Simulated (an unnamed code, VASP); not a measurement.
# Cross-check of BeTe between VASP and the unnamed code

Wanted: the spread between two codes on one cell, functional and k mesh. The cell is taken from a series of VASP runs on this material, whose earlier steps may have relaxed, scaled or displaced it; both programs get it as it stands.

Program: the unnamed code. Level of theory: plane waves, with VASP 6.6.1 beside it; relaxation of cell and atoms at PBE with D3(BJ). Results are calculated unless marked as measured.

### Step 1. The starting structure

It takes space group F-43m (No. 216, cubic). The conventional cell has a = 5.587 Å, b = 5.587 Å, c = 5.587 Å, α = 90.00°, β = 90.00°, γ = 90.00°. Te has 4 Be at 2.42 Å nearest. Be has 4 Te at 2.42 Å nearest. Farther neighbours and most contacts between anions are not listed.

### Step 2. The unnamed code: relaxation of cell and atoms, PBE with D3(BJ)

The unnamed code runs on its default PAW (the set named soft_2) files.

The relaxed volume is the usual yardstick between codes: its relative difference is about their pressure difference at one cell divided by the bulk modulus.

input.yaml

```yaml
crystal:
  lattice:
    - [0.0, 2.7935254476, 2.7935254476]
    - [2.7935254476, 0.0, 2.7935254476]
    - [2.7935254476, 2.7935254476, 0.0]
  atoms:
    - { symbol: Te, position: [0.25, 0.25, 0.25] }
    - { symbol: Be, position: [0.0, 0.0, 0.0] }
hamiltonian:
  xc: pbe
  pseudopotentials: { kind: paw }
  dispersion: d3bj
kpoints:
  mp_grid: { grid: [6, 6, 6] }
scf:
  occupations: { method: gaussian, width: 0.03 }
relax:
  f_tol: 0.01
  max_steps: 60
  cell: { stress_tol: 0.05 }
output:
  forces: true
  stress: true
```

Started as:

```sh
$ dft run input.yaml --threads 4 --pin off --max-ram 9216MiB --backend cpu --events-out ev --progress --plain --runs-dir out
```

Numbers of over 12 decimals in the logs are rounded to 6 here.

The log of the run:

```text
Engine: dft, x86_64-unknown-linux-gnu
Pseudopotentials: kind: paw
Pseudopotential: Te, paw, valence charge 16, recommended cutoff 420 eV (normal), Te.paw
Pseudopotential: Be, paw, valence charge 2, recommended cutoff 420 eV (normal), Be.paw
Functional definition: PBE
  parameter kappa = 0.804
  parameter beta = 0.066725
  exchange = pbe_x(kappa = kappa, mu = beta*pi^2/3)
  correlation = pbe_c(beta = beta)
Crystal: 2 atoms, lattice volume = 43.600 Å³
Basis set: ecut = 420 eV, 869 PW (Γ), exchange–correlation on 54×54×54 points (8 copies of the dense FFT grid, shifted against one another)
Bands: 13, of which v1, the nominal top of the filled ones, is band 9 counted from 1 (8 counted from 0)
Symmetry: 24 space group operations
Space group: F-43m (ITA 216), of the structure as read, at distance tolerance 3.5e-5 Å
k-points: 16 of 216 (time reversal used)
Non-local potential: Te, projectors of the file, l = 0: 2, l = 1: 2, l = 2: 2, l = 3: 2
Non-local potential: Be, projectors of the file, l = 0: 2, l = 1: 2, l = 2: 1
PAW form: soft (Blöchl's): semilocal exchange-correlation on the pseudo side does not see the compensation charge
PAW one-centre angular grid: Te, 590 points (default); XC on 64 Gauss nodes
PAW one-centre angular grid: Be, 110 points (default); XC on 64 Gauss nodes
Initial density: superposition of atomic densities (neutral atoms: chi_scale 0, normalization atom), corrected by the library's trained network
Initial wavefunctions: pseudopotential atomic-orbital guess
Functional: x = pbe(κ = 0.804, μ = 0.219515), c = pbe(β = 0.066725)
SCF iter   1: F=—  HF=-7074.119713 eV  |F-HF|=—  |Δ(HF+E_count)|=         —  Δρ=5.69e-4  dr2=1.91e-4  ethr=1.77e-3  ⟨swp⟩=6.6  Hψ=1334  notcnv=0
preconditioner: auto → none  [insulator: Δε(μ)=1.930 eV  Ē_g=10.429 eV  σ=0.030 eV  W_gap=1.00  n_scr=14 (ndim 8)  ℏωp=15.9 eV  f_vac=0.009  D(μ)=0.00/eV (n_scr^D=0)  ε∞_Penn≈3.3]
SCF iter   2: F=—  HF=-7074.119495 eV  |F-HF|=—  |Δ(HF+E_count)|=   2.19e-4  Δρ=4.40e-4  dr2=1.39e-4  ethr=1.06e-6  ⟨swp⟩=2.1  Hψ=517  notcnv=0
SCF iter   3: F=—  HF=-7074.119456 eV  |F-HF|=—  |Δ(HF+E_count)|=   3.91e-5  Δρ=2.37e-4  dr2=2.65e-5  ethr=7.70e-7  ⟨swp⟩=2.1  Hψ=269  notcnv=0
SCF iter   4: F=—  HF=-7074.119493 eV  |F-HF|=—  |Δ(HF+E_count)|=   3.69e-5  Δρ=1.16e-4  dr2=9.03e-6  ethr=1.47e-7  ⟨swp⟩=2.0  Hψ=352  notcnv=0
SCF iter   5: F=—  HF=-7074.119496 eV  |F-HF|=—  |Δ(HF+E_count)|=   3.11e-6  Δρ=8.91e-5  dr2=6.61e-6  ethr=5.02e-8  ⟨swp⟩=1.0  Hψ=208  notcnv=0
SCF iter   6: F=—  HF=-7074.119494 eV  |F-HF|=—  |Δ(HF+E_count)|=   2.08e-6  Δρ=2.31e-5  dr2=4.55e-7  ethr=3.67e-8  ⟨swp⟩=2.5  Hψ=289  notcnv=0
SCF iter   7: F=-7074.119494 eV  HF=-7074.119494 eV  |F-HF|=6.74e-8  |Δ(HF+E_count)|=   1.37e-7  Δρ=9.58e-6  dr2=7.80e-8  ethr=5.56e-10  ⟨swp⟩=3.1  Hψ=754  notcnv=0
SCF 1 converged in 7 iterations: F = -7074.119494 eV  dr2 = 7.80e-8
  greatest PAW one-centre occupation: 0.998 electrons in one spin orbital (limit 2), on the Te atom at site 0 (counted from 0), in its partial waves of l = 2
relax step   1: F+E_penalty+E_count = -7074.11949353 eV  Δ(F+E_penalty+E_count) = +0.000e0 eV  max|allowed force component| = 1.353e-16 eV/Å  Δτ_max = 0.0000 Å  P = -0.155 GPa  Ω = 43.600 Å³  (7 SCF iters, dr2 threshold 1.00e-7 eV, accepted)
[...]
relax step   2: F+E_penalty+E_count = -7074.11956388 eV  Δ(F+E_penalty+E_count) = -7.034e-5 eV  max|allowed force component| = 2.891e-17 eV/Å  Δτ_max = 0.0000 Å  P = +0.054 GPa  Ω = 43.452 Å³  energy of the carried Pulay correction = +2.303e-5 eV  (4 SCF iters, dr2 threshold 6.00e-8 eV, accepted)
[...]
relax step   3: F+E_penalty+E_count = -7074.11956426 eV  Δ(F+E_penalty+E_count) = -3.864e-7 eV  max|allowed force component| = 3.527e-17 eV/Å  Δτ_max = 0.0000 Å  P = -0.001 GPa  Ω = 43.491 Å³  energy of the carried Pulay correction = +1.707e-5 eV  (4 SCF iters, dr2 threshold 7.33e-9 eV, accepted)
[...]
relax step   4: F+E_penalty+E_count = -7074.11956242 eV  Δ(F+E_penalty+E_count) = +1.845e-6 eV  max|allowed force component| = 3.816e-17 eV/Å  Δτ_max = 0.0000 Å  P = -0.001 GPa  Ω = 43.491 Å³  stress off target by 8.11e-4 GPa  SCF on the basis re-selected at this cell (its energy is not comparable with the rows above)  (4 SCF iters)
basis re-selected at this cell: Δ(F+E_penalty+E_count) = +1.845e-6 eV, ΔP = -0.000 GPa vs the last step (what re-selecting the basis moved, of the pressure what is left beyond the Pulay correction that the steps carried, after the strain that the cell walked since its last selection, with what the two solves' SCF thresholds leave and, on support functions, any second-order correction that the steps lacked; it is no m [...]
SCF converged after 4 iterations
Free energy (F): -7074.119562 eV
Harris-Foulkes:  -7074.119562 eV  (|F-HF|=1.27e-11)
Internal energy: -7074.119562 eV  (E = F + TS)
E sigma→0 (E₀):  -7074.119562 eV
Fermi energy:    8.735847 eV
--- Per-component energies (eV) ---
  E_band       = -262.751297
  E_kinetic    = 200.598833
  E_local      = -1346.856400  (includes V_loc(G=0)·N_el)
  E_nonlocal   = -304.997780
  E_hartree    = 847.992834
  E_xc         = -143.684730
  E_vxc        = -124.561937  (∫ρ·V_xc dr)
  E_paw        = -4722.822898  (= ΣΔE_a)
  E_vpaw       = -382.919389  (= ΣTr[D̂ρ^β])
  E_aug_tail   = -0.000166  (compensation charges beyond the density's cutoff)
  E_ewald      = -1603.652837
  E_disp       = -0.696420  (pairwise vdW)
  E_smearing   = -0.000000  (= −TS)
  E_closure    = 0.000000  (closes the sum)
  Σ components = -7074.119562   (vs F -7074.119562, Δ=0.00e0)
--- Forces (eV/Å), atoms counted from 1 ---
  atom   1  Te    -0.00000000    -0.00000000    -0.00000000
  atom   2  Be     0.00000000    -0.00000000    -0.00000000
  max |Σ_I F_I| component: 9.02e-17 eV/Å
--- Stress (GPa, compression-positive) ---
       -0.000811      -0.000000      -0.000000
       -0.000000      -0.000811       0.000000
       -0.000000       0.000000      -0.000811
  P = ⅓ Tr σ = -0.0008 GPa (-0.008 kbar)
--- Relaxed structure (3 steps of the walk, 3 accepted, 1 SCFs on fresh bases) ---
  F+E_penalty+E_count = -7074.11956242 eV   max|allowed force component| = 3.816e-17 eV/Å   (the final SCF, on the basis selected at the relaxed cell)
  cell:  # Å, volume = 43.4905 Å³
    - [0, 2.791182, 2.791182]
    - [2.791182, 0, 2.791182]
    - [2.791182, 2.791182, 0]
  atoms:
    - { symbol: Te, position: [0.250000, 0.250000, 0.250000] }
    - { symbol: Be, position: [0, 0, 0] }
```

Wall time 1.1 s (4 threads of Intel Xeon Platinum 8488C (Sapphire Rapids), shared host); peak memory 0.35 GiB; 3.3 s of CPU time.

### Step 3. VASP: relaxation of cell and atoms, PBE with D3(BJ)

The same cell, functional, mesh and smearing now go to VASP, with its own data sets and cutoff.

Lines of VASP's logs that name or quote its potential files are left out.

INCAR

```
SYSTEM = BeTe
PREC = Accurate
ENCUT = 450
EDIFF = 1E-06
NELM = 100
ISMEAR = 0
SIGMA = 0.03
LREAL = .FALSE.
ALGO = Normal
GGA = PE
IVDW = 12
NBANDS = 10
LORBIT = 11
LWAVE = .FALSE.
LCHARG = .FALSE.
KPAR = 2
IBRION = 2
NSW = 50
ISIF = 3
EDIFFG = -0.004
```

POSCAR

```
BeTe
1.0
    0.0000000000      2.7935254476      2.7935254476
    2.7935254476      0.0000000000      2.7935254476
    2.7935254476      2.7935254476      0.0000000000
Te Be
1 1
Direct
    0.2500000000      0.2500000000      0.2500000000
    0.0000000000      0.0000000000      0.0000000000
```

KPOINTS

```
Automatic mesh
0
Gamma
6 6 6
0 0 0
```

PAW data sets: Te and Be (PBE family, release 64).

Started as:

```sh
$ mpirun -np 2 vasp_std
```

The log of the run:

```text
[banner, memory and clock lines left out]
running    2 mpi-ranks, on    1 nodes
 distrk:  each k-point on    1 cores,    2 groups
 distr:  one band on    1 cores,    1 groups

 POSCAR found type information on POSCAR TeBe
 POSCAR found :  2 types and       2 ions
 LDA part: xc-table for (Slater+PW92), standard interpolation
 POSCAR, INCAR and KPOINTS ok, starting setup
 FFT: planning ... GRIDC
 FFT: planning ... GRID_SOFT
 FFT: planning ... GRID
 WAVECAR not read
 entering main loop
       N       E                     dE             d eps       ncg     rms          rms(c)
DAV:   1     0.158050961898E+02    0.15805E+02   -0.30399E+03   320   0.576E+02
DAV:   2    -0.697107679242E+01   -0.22776E+02   -0.22056E+02   436   0.856E+01
DAV:   3    -0.774793751295E+01   -0.77686E+00   -0.77620E+00   432   0.185E+01
DAV:   4    -0.775559458874E+01   -0.76571E-02   -0.76562E-02   374   0.200E+00
DAV:   5    -0.775576827930E+01   -0.17369E-03   -0.17369E-03   438   0.277E-01    0.427E+00
DAV:   6    -0.763528844851E+01    0.12048E+00   -0.15047E-01   368   0.170E+00    0.254E+00
DAV:   7    -0.760063051843E+01    0.34658E-01   -0.11439E-01   376   0.160E+00    0.531E-01
DAV:   8    -0.760124785600E+01   -0.61734E-03   -0.66944E-03   360   0.508E-01    0.835E-02
DAV:   9    -0.760149303893E+01   -0.24518E-03   -0.35649E-04   390   0.121E-01    0.311E-02
DAV:  10    -0.760155163121E+01   -0.58592E-04   -0.77519E-05   364   0.482E-02    0.158E-02
DAV:  11    -0.760155427168E+01   -0.26405E-05   -0.28525E-06   440   0.102E-02    0.110E-02
DAV:  12    -0.760155675175E+01   -0.24801E-05   -0.56778E-06   350   0.148E-02    0.790E-03
DAV:  13    -0.760155682914E+01   -0.77394E-07   -0.49521E-08   230   0.171E-03
   1 F= -.82959479E+01 E0= -.82959479E+01  d E =-.829595E+01
 curvature:   0.00 expect dE= 0.000E+00 dE for cont linesearch  0.000E+00
 trial: gam= 0.00000 g(F)=  0.138E-46 g(S)=  0.685E-06 ort = 0.000E+00 (trialstep = 0.100E+01)
 search vector abs. value=  0.685E-06
 reached required accuracy - stopping structural energy minimisation
```

Hardware: 2 MPI ranks of AMD EPYC 7R43 (Zen 3), shared host.

From OUTCAR (step 3):

```text
ion  position               nearest neighbor table
   1  0.250  0.250  0.250-   2 2.42   2 2.42   2 2.42   2 2.42
   2  0.000  0.000  0.000-   1 2.42   1 2.42   1 2.42   1 2.42

  LATTYP: Found a face centered cubic cell.
 ALAT       =     5.5870508952

 Subroutine GETGRP returns: Found 24 space group operations
 (whereof 24 operations were pure point group operations)

The static configuration has the point symmetry T_d .

 Found     16 irreducible k-points:

   k-points           NKPTS =     16   k-points in BZ     NKDIM =     16   number of bands    NBANDS=     10

   dimension x,y,z NGX =    28 NGY =   28 NGZ =   28
   dimension x,y,z NGXF=    56 NGYF=   56 NGZF=   56

   ENCUT  =  450.0 eV  33.07 Ry    5.75 a.u.   6.83  6.83  6.83*2*pi/ulx,y,z

   NELECT =       8.0000    total number of electrons

 k-points in reciprocal lattice and weights: Automatic mesh
   0.00000000  0.00000000  0.00000000       0.005
   0.16666667  0.00000000  0.00000000       0.037
   0.33333333  0.00000000  0.00000000       0.037
   0.50000000  0.00000000  0.00000000       0.019
   0.16666667  0.16666667  0.00000000       0.028
   0.33333333  0.16666667  0.00000000       0.111
   0.50000000  0.16666667  0.00000000       0.111
  -0.33333333  0.16666667  0.00000000       0.111
  -0.16666667  0.16666667  0.00000000       0.056
[...]
-0.33333333  0.33333333  0.16666667       0.111
  -0.33333333  0.50000000  0.16666667       0.056

 average (electrostatic) potential at core
       1 -88.5408       2 -34.5094

 E-fermi :   5.5150

 k-point     1 :       0.0000    0.0000    0.0000
  band No.  band energies     occupation
      1      -7.0871      2.00000
      2       5.3721      2.00000
      3       5.3721      2.00000
      4       5.3721      2.00000
      5       8.9575      0.00000
      6       8.9575      0.00000
      7       8.9575      0.00000
      8       9.3702      0.00000
      9      13.7224      0.00000
    ...

 k-point     2 :       0.1667    0.0000    0.0000
  band No.  band energies     occupation
      1      -6.8188      2.00000
      2       3.3306      2.00000
      3       4.9763      2.00000
      4       4.9763      2.00000
      5       8.8839      0.00000
      6       9.5180      0.00000
      7       9.5180      0.00000
      8      11.2967      0.00000
      9      14.3416      0.00000
    ...

 k-point     3 :       0.3333    0.0000    0.0000
  band No.  band energies     occupation
      1      -6.1440      2.00000
      2       0.7997      2.00000
      3       4.4165      2.00000
      4       4.4165      2.00000
      5       8.6166      0.00000
      6       9.9813      0.00000
      7       9.9813      0.00000
      8      13.1857      0.00000
      9      14.8333      0.00000
    ...

 Edisp (eV)   -0.69439

  Total       0.00308     0.00308     0.00308     0.00000     0.00000    -0.00000
  in kB       0.11309     0.11309     0.11309     0.00000     0.00000    -0.00000
  external pressure =        0.11 kB  Pullay stress =        0.00 kB

  energy-cutoff  :      450.00
  volume of cell :       43.60
      direct lattice vectors                 reciprocal lattice vectors
     0.000000000  2.793525448  2.793525448    -0.178985303  0.178985303  0.178985303
     2.793525448  0.000000000  2.793525448     0.178985303 -0.178985303  0.178985303
     2.793525448  2.793525448  0.000000000     0.178985303  0.178985303 -0.178985303

 POSITION                                       TOTAL-FORCE (eV/Angst)
 -----------------------------------------------------------------------------------
      1.39676      1.39676      1.39676        -0.000000     -0.000000     -0.000000
      0.00000      0.00000      0.00000         0.000000      0.000000      0.000000
 -----------------------------------------------------------------------------------
    total drift:                                0.000000      0.000000      0.000000

  FREE ENERGIE OF THE ION-ELECTRON SYSTEM (eV)
  ---------------------------------------------------
  free  energy   TOTEN  =        -8.2959478511 eV

  energy  without entropy=       -8.2959478511  energy(sigma->0) =       -8.29594785

 reached required accuracy - stopping structural energy minimisation

 total charge
# of ion       s       p       d       tot
------------------------------------------
    1        1.331   2.155   0.035   3.521
    2        0.379   0.592   0.000   0.971
--------------------------------------------------
tot          1.709   2.747   0.035   4.491

[... 3 further parts left out ...]
```

### Step 4. Side by side

Known differences besides the potentials themselves: both relaxations stop at a tolerance, which leaves soft axes loose, and VASP keeps its plane-wave basis; the data sets hold 18 valence electrons in the unnamed code (default PAW (the set named soft_2) files) and 8 in VASP; the cutoff is 420 eV in the unnamed code and 450 eV in VASP; VASP leaves aspherical gradient terms in its spheres out (LASPH is not set), the unnamed code keeps them; the unnamed code adds a Pulay correction to the stress that steers its cell, VASP none. Total energies have different zeros and are not compared.

Compared:

```
                                         quantity  unnamed  VASP  difference
                                      volume (Å³)   43.49  43.60     -0.25 %
edge a after relaxation, in the typed setting (Å)   3.947  3.951     -0.08 %
```

The walks stopped with 0.00 GPa left in the unnamed code and 0.01 GPa in VASP; each walk ends within a tolerance, so the volume difference is uncertain by about these residues over the bulk modulus, most in soft cells.

### Step 5. Outcome

| Item | Value |
| --- | --- |
| difference in volume (relaxation of cell and atoms, PBE with D3(BJ)) | -0.25 % |

The difference in volume is -0.25 % (relaxation of cell and atoms, PBE with D3(BJ)), within the 1.2 % picked in this series as the mark of a large difference, as far as the stopping tolerances let one tell. Such differences can come from data sets, numerical settings and the points named under the comparisons, not from the functional's error against experiment.

[Lines on the potential files, build, host, timing and source positions are cut from VASP's logs without a mark.]

[Logs are printed without paths, hosts, clocks, repeated set-up lines and the standing remarks that a program may print on its own settings, such as how far it seeks lower states.]

[Hosts, paths, dates, database ids (printed as entryN), source tags and the programs' standing remarks are cut or masked in the printed files.]
